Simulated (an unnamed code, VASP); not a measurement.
## Ta2O5 in two plane-wave programs

Wanted: the spread between two codes on one cell, functional and k mesh. The cell is taken from a series of runs on this material, whose earlier steps may have relaxed, scaled, displaced or heated it; both programs get it as it stands.

Main program and level: unnamed code; plane waves, with VASP 6.6.1 beside it; PBE and PBE, spin-orbit coupling.

### Step 1. Set-up

The structure is orthorhombic, space group Pmmm (No. 47). The conventional cell has a = 3.677 Å, b = 3.897 Å, c = 6.217 Å, α = 90.00°, β = 90.00°, γ = 90.00°. Ta has 6 O at 1.95 to 2.15 Å nearest. Ta has 6 O at 1.84 to 2.00 Å nearest. Nearest to O lie 3 Ta at 2.00 to 2.15 Å. Nearest to O lie 2 Ta at 1.95 Å. Nearest to O lie 2 Ta at 1.84 Å. O has 2 Ta at 1.95 Å nearest. Farther neighbours and most contacts between anions are not listed.

As a file:

```cif
data_structure
_symmetry_space_group_name_H-M 'P 1'
_symmetry_Int_Tables_number 1
_cell_length_a 3.6770
_cell_length_b 3.8970
_cell_length_c 6.2170
_cell_angle_alpha 90.000
_cell_angle_beta 90.000
_cell_angle_gamma 90.000
_cell_volume 89.09
loop_
_atom_site_label
_atom_site_type_symbol
_atom_site_fract_x
_atom_site_fract_y
_atom_site_fract_z
_atom_site_occupancy
Ta1 Ta 0.50000 0.00000 0.50000 1
Ta2 Ta 0.00000 0.00000 0.00000 1
O3 O 0.00000 0.00000 0.32200 1
O4 O 0.00000 0.00000 0.67800 1
O5 O 0.50000 0.50000 0.50000 1
O6 O 0.50000 0.00000 0.00000 1
O7 O 0.00000 0.50000 0.00000 1
```

### Step 2. VASP: single point, PBE

With cell and atoms fixed, the geometry can't cause a difference; cores, projectors, grids and the points listed under the comparison can.

Lines of VASP's logs that name or quote its potential files are left out.

The input, INCAR:

```
SYSTEM = Ta2O5
PREC = Accurate
ENCUT = 520
EDIFF = 1E-06
NELM = 120
ISMEAR = -1
SIGMA = 0.02
LREAL = .FALSE.
ALGO = Normal
GGA = PE
NBANDS = 33
LASPH = .TRUE.
LORBIT = 11
LWAVE = .FALSE.
LCHARG = .FALSE.
ISIF = 2
GGA_COMPAT = .FALSE.
EFERMI = MIDGAP
KPAR = 2
```

The input, POSCAR:

```
Ta2O5
1.0
    3.6770000000      0.0000000000      0.0000000000
    0.0000000000      3.8970000000      0.0000000000
    0.0000000000      0.0000000000      6.2170000000
Ta O
2 5
Direct
    0.5000000000      0.0000000000      0.5000000000
    0.0000000000      0.0000000000      0.0000000000
    0.0000000000      0.0000000000      0.3220028454
    0.0000000000      0.0000000000      0.6779971546
    0.5000000000      0.5000000000      0.5000000000
    0.5000000000      0.0000000000      0.0000000000
    0.0000000000      0.5000000000      0.0000000000
```

The input, KPOINTS:

```
Automatic mesh
0
Gamma
6 6 4
0 0 0
```

The projector-augmented-wave data sets are Ta_pv and O (PBE family, release 64).

Run with:

```console
$ mpirun -np 2 vasp_std
```

Numbers of over 12 decimals in the logs are rounded to 6 here.

Output:

```text
[banner, memory and clock lines left out]
running    2 mpi-ranks, on    1 nodes
 distrk:  each k-point on    1 cores,    2 groups
 distr:  one band on    1 cores,    1 groups

 POSCAR found type information on POSCAR TaO
 POSCAR found :  2 types and       7 ions
 LDA part: xc-table for (Slater+PW92), standard interpolation
 POSCAR, INCAR and KPOINTS ok, starting setup
 FFT: planning ... GRIDC
 FFT: planning ... GRID_SOFT
 FFT: planning ... GRID
 WAVECAR not read
 entering main loop
       N       E                     dE             d eps       ncg     rms          rms(c)
DAV:   1     0.472356044376E+03    0.47236E+03   -0.29510E+04  3168   0.158E+03
DAV:   2    -0.511645535234E+02   -0.52352E+03   -0.51023E+03  3978   0.437E+02
DAV:   3    -0.817544281698E+02   -0.30590E+02   -0.30475E+02  3894   0.110E+02
DAV:   4    -0.821242504122E+02   -0.36982E+00   -0.36941E+00  3757   0.134E+01
DAV:   5    -0.821298198466E+02   -0.55694E-02   -0.55666E-02  3838   0.157E+00    0.495E+01
DAV:   6    -0.664057687008E+02    0.15724E+02   -0.75519E+01  3670   0.542E+01    0.189E+01
DAV:   7    -0.660043567125E+02    0.40141E+00   -0.40586E+00  3743   0.126E+01    0.120E+01
DAV:   8    -0.658886012889E+02    0.11576E+00   -0.68904E-01  3825   0.617E+00    0.162E+00
DAV:   9    -0.658602147295E+02    0.28387E-01   -0.10240E-01  3791   0.212E+00    0.560E-01
DAV:  10    -0.658584777018E+02    0.17370E-02   -0.12993E-02  3867   0.671E-01    0.254E-01
DAV:  11    -0.658587259485E+02   -0.24825E-03   -0.22659E-03  3899   0.359E-01    0.991E-02
DAV:  12    -0.658587163227E+02    0.96258E-05   -0.40662E-04  3675   0.145E-01    0.515E-02
DAV:  13    -0.658587343110E+02   -0.17988E-04   -0.69994E-05  3806   0.545E-02    0.131E-02
DAV:  14    -0.658587350113E+02   -0.70037E-06   -0.72268E-06  3510   0.189E-02
   1 F= -.65858735E+02 E0= -.65858727E+02  d E =-.153275E-04
```

Parts of OUTCAR (step 2):

```text
ion  position               nearest neighbor table
   1  0.500  0.000  0.500-   5 1.95   5 1.95   3 2.15   4 2.15   3 2.15   4 2.15
   2  0.000  0.000  0.000-   6 1.84   6 1.84   7 1.95   7 1.95   3 2.00   4 2.00
   3  0.000  0.000  0.322-   2 2.00   1 2.15   1 2.15
   4  0.000  0.000  0.678-   2 2.00   1 2.15   1 2.15
   5  0.500  0.500  0.500-   1 1.95   1 1.95
   6  0.500  0.000  0.000-   2 1.84   2 1.84
   7  0.000  0.500  0.000-   2 1.95   2 1.95

  LATTYP: Found a simple orthorhombic cell.
 ALAT       =     3.6770000000
 B/A-ratio  =     1.0598313843
 C/A-ratio  =     1.6907805276

 Subroutine GETGRP returns: Found  8 space group operations
 (whereof  8 operations were pure point group operations)

The static configuration has the point symmetry D_2h.

 Found     48 irreducible k-points:

   k-points           NKPTS =     48   k-points in BZ     NKDIM =     48   number of bands    NBANDS=     33

   dimension x,y,z NGX =    28 NGY =   30 NGZ =   48
   dimension x,y,z NGXF=    56 NGYF=   60 NGZF=   96

   ENCUT  =  520.0 eV  38.22 Ry    6.18 a.u.   6.84  7.25 11.56*2*pi/ulx,y,z

   NELECT =      52.0000    total number of electrons

 k-points in reciprocal lattice and weights: Automatic mesh
   0.00000000  0.00000000  0.00000000       0.007
   0.16666667  0.00000000  0.00000000       0.014
   0.33333333  0.00000000  0.00000000       0.014
   0.50000000  0.00000000  0.00000000       0.007
   0.00000000  0.16666667  0.00000000       0.014
   0.16666667  0.16666667  0.00000000       0.028
   0.33333333  0.16666667  0.00000000       0.028
   0.50000000  0.16666667  0.00000000       0.014
   0.00000000  0.33333333  0.00000000       0.014
[...]
0.33333333  0.50000000  0.50000000       0.014
   0.50000000  0.50000000  0.50000000       0.007

 average (electrostatic) potential at core
       1 -42.5598       2 -39.8809       3 -72.6106       4 -72.6106       5 -72.8473
       6 -72.3322       7 -70.9201

 E-fermi :   2.7512

 k-point     1 :       0.0000    0.0000    0.0000
  band No.  band energies     occupation
    ...
     22       0.6529      2.00000
     23       1.0830      2.00000
     24       1.7561      2.00000
     25       1.7578      2.00000
     26       1.9564      2.00000
     27       3.0262      0.00000
     28       3.4550      0.00000
     29       3.8158      0.00000
     30       4.7880      0.00000
     31       4.9734      0.00000
    ...

 k-point     2 :       0.1667    0.0000    0.0000
  band No.  band energies     occupation
    ...
     22       0.0721      2.00000
     23       0.8078      2.00000
     24       1.5610      2.00000
     25       1.6136      2.00000
     26       1.7168      2.00000
     27       3.3063      0.00000
     28       3.6078      0.00000
     29       3.9504      0.00000
     30       5.7605      0.00000
     31       5.9916      0.00000
    ...

 k-point     3 :       0.3333    0.0000    0.0000
  band No.  band energies     occupation
    ...
     22      -0.2504      2.00000
     23       0.5270      2.00000
     24       1.2291      2.00000
     25       1.4055      2.00000
     26       1.6198      2.00000
     27       3.1394      0.00000
     28       3.2001      0.00000
     29       4.7550      0.00000
     30       6.2048      0.00000
     31       6.5851      0.00000
    ...

  Total        5.8858578      0.0633785      9.2729289      0.0000000      0.0000000      0.0000000
  in kB      105.8559924      1.1398507    166.7717965      0.0000000      0.0000000      0.0000000
  external PRESSURE =      91.2558799 kB  Pullay stress =       0.0000000 kB

  energy-cutoff  :      520.00
  volume of cell :       89.09
      direct lattice vectors                 reciprocal lattice vectors
     3.677000000  0.000000000  0.000000000     0.271960838  0.000000000  0.000000000
     0.000000000  3.897000000  0.000000000     0.000000000  0.256607647  0.000000000
     0.000000000  0.000000000  6.217000000     0.000000000  0.000000000  0.160849284

 POSITION                                       TOTAL-FORCE (eV/Angst)
 -----------------------------------------------------------------------------------
      1.83850      0.00000      3.10850        -0.000000      0.000000      0.000000
      0.00000      0.00000      0.00000        -0.000000      0.000000      0.000000
      0.00000      0.00000      2.00189        -0.000000      0.000000      0.031533
      0.00000      0.00000      4.21511         0.000000      0.000000     -0.031533
      1.83850      1.94850      3.10850        -0.000000      0.000000      0.000000
      1.83850      0.00000      0.00000        -0.000000      0.000000      0.000000
      0.00000      1.94850      0.00000        -0.000000      0.000000      0.000000
 -----------------------------------------------------------------------------------
    total drift:                                0.000000      0.000000      0.000000

  FREE ENERGIE OF THE ION-ELECTRON SYSTEM (eV)
  ---------------------------------------------------
  free  energy   TOTEN  =       -65.8587350113 eV

  energy  without entropy=      -65.8587196839  energy(sigma->0) =      -65.85872735

 total charge
# of ion       s       p       d       tot
------------------------------------------
    1        0.299   6.267   1.897   8.463
    2        0.394   6.457   2.218   9.068
    3        1.563   3.518   0.000   5.081
    4        1.563   3.518   0.000   5.081
    5        1.572   3.490   0.000   5.062
    6        1.589   3.613   0.000   5.202
    7        1.569   3.526   0.000   5.095
--------------------------------------------------
tot          8.550  30.388   4.115  43.053

[... 3 further parts left out ...]
```

The run ends at a pressure of 9.13 GPa, with forces up to 0.032 eV/Å.

### Step 3. The unnamed code: single point, PBE

The unnamed code runs on its PAW soft_1 files.

The same cell, functional, mesh and smearing now go to the unnamed code, which takes its cutoff from its data sets.

The input, input.yaml:

```yaml
crystal:
  lattice:
    - [3.677, 0.0, 0.0]
    - [0.0, 3.897, 0.0]
    - [0.0, 0.0, 6.217]
  atoms:
    - { symbol: Ta, position: [0.5, 0.0, 0.5] }
    - { symbol: Ta, position: [0.0, 0.0, 0.0] }
    - { symbol: O, position: [0.0, 0.0, 0.3220028454] }
    - { symbol: O, position: [0.0, 0.0, 0.6779971546] }
    - { symbol: O, position: [0.5, 0.5, 0.5] }
    - { symbol: O, position: [0.5, 0.0, 0.0] }
    - { symbol: O, position: [0.0, 0.5, 0.0] }
kpoints:
  mp_grid: { grid: [6, 6, 4] }
  band_path:
    path:
      - [[0.0, 0.0, 0.0], [0.5, 0.0, 0.0], [0.5, 0.5, 0.0], [0.0, 0.5, 0.0], [0.0, 0.0, 0.0], [0.0, 0.0, 0.5], [0.5, 0.0, 0.5], [0.5, 0.5, 0.5], [0.0, 0.5, 0.5], [0.0, 0.0, 0.5]]
      - [[0.5, 0.0, 0.0], [0.5, 0.0, 0.5]]
      - [[0.0, 0.5, 0.0], [0.0, 0.5, 0.5]]
      - [[0.5, 0.5, 0.0], [0.5, 0.5, 0.5]]
    npoints: 10
hamiltonian:
  xc: pbe
  pseudopotentials: { kind: paw, paw: { folder: soft_1 } }
scf:
  occupations: { method: fermi_dirac, width: 0.02 }
  n_extra_bands: 6
output:
  eigenvalues: true
  write_density: true
  write_potential: true
  elf: true
  volumetric_format: npy
```

Run with:

```console
$ dft run input.yaml --threads 4 --pin off --max-ram 138240MiB --backend cuda --events-out ev --progress --plain --runs-dir out --devices 1 --max-vram 26GiB
```

Output:

```text
scf.n_extra_bands = 6 over 28 filled bands (N_el = 56.0): the run solves 34 bands
GPUs: using 1 of 1 available (devices: 1).
Engine: dft, x86_64-unknown-linux-gnu
Pseudopotentials: kind: paw
Pseudopotential: Ta, paw, valence charge 13, recommended cutoff 420 eV (normal), soft_1/Ta.paw
Pseudopotential: O, paw, valence charge 6, recommended cutoff 420 eV (normal), soft_1/O.paw
Functional definition: PBE
  parameter kappa = 0.804
  parameter beta = 0.066725
  exchange = pbe_x(kappa = kappa, mu = beta*pi^2/3)
  correlation = pbe_c(beta = beta)
device memory: the entry about to start is reckoned to put 2.5 GiB on a device that reports 54.3 GiB free (of which the cap on the GPU budget leaves the run 26.0 GiB)
GPU FFT provider: cuFFT
GPU libraries: cuBLAS 13.8.2, cuFFT 12.4.0, cuSOLVER 12.3.4
Crystal: 7 atoms, lattice volume = 89.085 Å³
Basis set: ecut = 420 eV, 1749 PW (Γ)
Bands: 34, of which v1, the nominal top of the filled ones, is band 28 counted from 1 (27 counted from 0)
Symmetry: 8 space group operations
Space group: Pmmm (ITA 47), of the structure as read, at distance tolerance 4.5e-5 Å
k-points: 48 of 144
Non-local potential: Ta, projectors of the file, l = 0: 3, l = 1: 2, l = 2: 2, l = 3: 1
Non-local potential: O, projectors of the file, l = 0: 2, l = 1: 2, l = 2: 1
PAW form: soft (Blöchl's): semilocal exchange-correlation on the pseudo side does not see the compensation charge
PAW one-centre angular grid: Ta, 590 points (default); XC on 64 Gauss nodes
PAW one-centre angular grid: O, 110 points (default); XC on 64 Gauss nodes
Initial density: superposition of atomic densities (chi_scale 0.1, normalization cell, long waves kept (reshape's long-wave potential 0.02 eV rms))
Initial wavefunctions: pseudopotential atomic-orbital guess
GPU buffer pool allocated for 30375 grid points (all kernels)
GPU transforms: local potential and band sums: pruned to the plane-wave sphere, on 25×27×45
Functional: x = pbe(κ = 0.804, μ = 0.219515), c = pbe(β = 0.066725)
SCF iter   1: F=—  HF=-22710.209896 eV  |F-HF|=—  |Δ(HF+E_count)|=         —  Δρ=8.35e-2  dr2=6.43e0  ethr=3.10e-3  ⟨swp⟩=6.0  Hψ=6079  notcnv=0
preconditioner: auto → Resta (q_TF=auto, 2.525 Å⁻¹)  ε∞=6.0  [insulator: Δε(μ)=2.793 eV  Ē_g=11.183 eV  σ=0.020 eV  W_gap=1.00  n_scr=20 (ndim 8)  ℏωp=24.9 eV  f_vac=0.012  D(μ)=0.00/eV (n_scr^D=0)  ε∞_Penn≈6.0]
SCF iter   2: F=—  HF=-22708.998632 eV  |F-HF|=—  |Δ(HF+E_count)|=    1.21e0  Δρ=4.09e-2  dr2=1.07e0  ethr=3.10e-3  ⟨swp⟩=2.1  Hψ=3187  notcnv=0  defer=72
SCF iter   3: F=—  HF=-22708.840965 eV  |F-HF|=—  |Δ(HF+E_count)|=   1.58e-1  Δρ=1.95e-2  dr2=3.60e-1  ethr=1.91e-3  ⟨swp⟩=2.2  Hψ=2276  notcnv=0  defer=24
SCF iter   4: F=—  HF=-22708.800897 eV  |F-HF|=—  |Δ(HF+E_count)|=   4.01e-2  Δρ=6.19e-3  dr2=3.40e-2  ethr=6.43e-4  ⟨swp⟩=2.2  Hψ=2855  notcnv=0  defer=24
SCF iter   5: F=—  HF=-22708.801989 eV  |F-HF|=—  |Δ(HF+E_count)|=   1.09e-3  Δρ=3.13e-3  dr2=7.11e-3  ethr=6.08e-5  ⟨swp⟩=2.1  Hψ=3050  notcnv=0  defer=24
SCF iter   6: F=—  HF=-22708.804605 eV  |F-HF|=—  |Δ(HF+E_count)|=   2.62e-3  Δρ=8.25e-4  dr2=7.85e-4  ethr=1.27e-5  ⟨swp⟩=2.0  Hψ=2743  notcnv=0  defer=24
SCF iter   7: F=—  HF=-22708.805482 eV  |F-HF|=—  |Δ(HF+E_count)|=   8.77e-4  Δρ=7.38e-4  dr2=3.99e-4  ethr=1.40e-6  ⟨swp⟩=2.0  Hψ=2528  notcnv=0  defer=24
SCF iter   8: F=—  HF=-22708.805432 eV  |F-HF|=—  |Δ(HF+E_count)|=   5.01e-5  Δρ=1.28e-4  dr2=1.47e-5  ethr=7.12e-7  ⟨swp⟩=2.0  Hψ=2465  notcnv=0  defer=24
SCF iter   9: F=—  HF=-22708.805451 eV  |F-HF|=—  |Δ(HF+E_count)|=   1.89e-5  Δρ=4.08e-5  dr2=1.83e-6  ethr=2.63e-8  ⟨swp⟩=2.0  Hψ=2537  notcnv=0  defer=24
SCF iter  10: F=—  HF=-22708.805452 eV  |F-HF|=—  |Δ(HF+E_count)|=   1.81e-6  Δρ=3.47e-5  dr2=8.75e-7  ethr=3.26e-9  ⟨swp⟩=2.0  Hψ=2496  notcnv=0  defer=24
SCF iter  11: F=-22708.805452 eV  HF=-22708.805452 eV  |F-HF|=1.42e-8  |Δ(HF+E_count)|=   8.85e-8  Δρ=9.59e-6  dr2=7.12e-8  ethr=1.79e-10  ⟨swp⟩=3.9  Hψ=4671  notcnv=0
SCF 1 converged in 11 iterations: F = -22708.805452 eV  dr2 = 7.12e-8
  greatest PAW one-centre occupation: 1.000 electrons in one spin orbital (limit 2), on the Ta atom at site 1 (counted from 0), in its partial waves of l = 0
device memory: the entry about to start is reckoned to put 4.6 GiB on a device that reports 54.3 GiB free (of which the cap on the GPU budget leaves the run 26.0 GiB)
NSCF: frozen V_eff on 124 k-points, pencils in batches of 32, up to order 152
SCF converged after 11 iterations
Free energy (F): -22708.805452 eV
Harris-Foulkes:  -22708.805452 eV  (|F-HF|=1.42e-8)
Internal energy: -22708.805447 eV  (E = F + TS)
E sigma→0 (E₀):  -22708.805450 eV
Entropy (-TS):   -0.000005 eV (-0.001 meV/atom)
Fermi energy:    9.296115 eV
--- Per-component energies (eV) ---
  E_band       = -478.509468
  E_kinetic    = 1617.429001
  E_local      = -3723.512935  (includes V_loc(G=0)·N_el)
  E_nonlocal   = 244.846325
  E_hartree    = 1362.704625
  E_xc         = -995.939849
  E_vxc        = -917.863054  (∫ρ·V_xc dr)
  E_paw        = -17424.867559  (= ΣΔE_a)
  E_vpaw       = -424.823195  (= ΣTr[D̂ρ^β])
  E_aug_tail   = 0.004040  (compensation charges beyond the density's cutoff)
  E_ewald      = -3789.469097
  E_smearing   = -0.000005  (= −TS)
  E_closure    = -0.000000  (closes the sum)
  Σ components = -22708.805452   (vs F -22708.805452, Δ=0.00e0)
--- Band table (eV; the first three rows and the last of 48) ---
  k-point 0: bands = [... 24 lower, 7.6114, 8.2794, 8.2802, 8.4760, 9.6025, 10.0092, 10.3854, 11.3749, ... 2 higher]
  k-point 1: bands = [... 24 lower, 7.1248, 7.9662, 8.2671, 8.4740, 10.0177, 10.0386, 10.5188, 11.5411, ... 2 higher]
  k-point 2: bands = [... 24 lower, 7.0762, 7.8621, 8.2559, 8.4719, 10.0264, 10.4768, 10.6735, 11.5269, ... 2 higher]
  k-point 47: bands = [... 24 lower, 5.9921, 6.6601, 8.2273, 9.1301, 10.1156, 12.3992, 12.5600, 13.4083, ... 2 higher]
```

Elapsed: 14 s, on 1 × NVIDIA H100 80GB HBM3 (shared by up to 3 runs) with 4 threads of AMD EPYC 7R13 (Zen 3), shared host; peak memory 0.95 GiB.

Reading the cycles: dr2 is the Hartree energy of the density residual (eV), the measure of convergence; HF is the Harris–Foulkes estimate of the energy, which meets the free energy F at convergence.

### Step 4. Differences

Known differences besides the potentials themselves: the data sets hold 56 valence electrons in the unnamed code (on its PAW soft_1 files) and 52 in VASP; the cutoff is 420 eV in the unnamed code and 520 eV in VASP. Total energies have different zeros and are not compared.

Compared:

```tsv
quantity	unnamed code	VASP	difference
gap on the k mesh (eV)	0.312	0.260	+0.051
```

A gap on the mesh is an upper bound, since the band edges may lie between its points; neither run holds spin-orbit coupling, which can move the band edges of a compound of Ta.

[end of part 1 of 2]

[Lines on the potential files, build, host, timing and source positions are cut from VASP's logs without a mark.]

[Logs are printed without paths, hosts, clocks, repeated set-up lines and the standing remarks that a program may print on its own settings, such as how far it seeks lower states.]

[Hosts, paths, dates, database ids (printed as entryN), source tags and the programs' standing remarks are cut or masked in the printed files.]

[VASP runs that did not converge can be left out without a line of their own.]
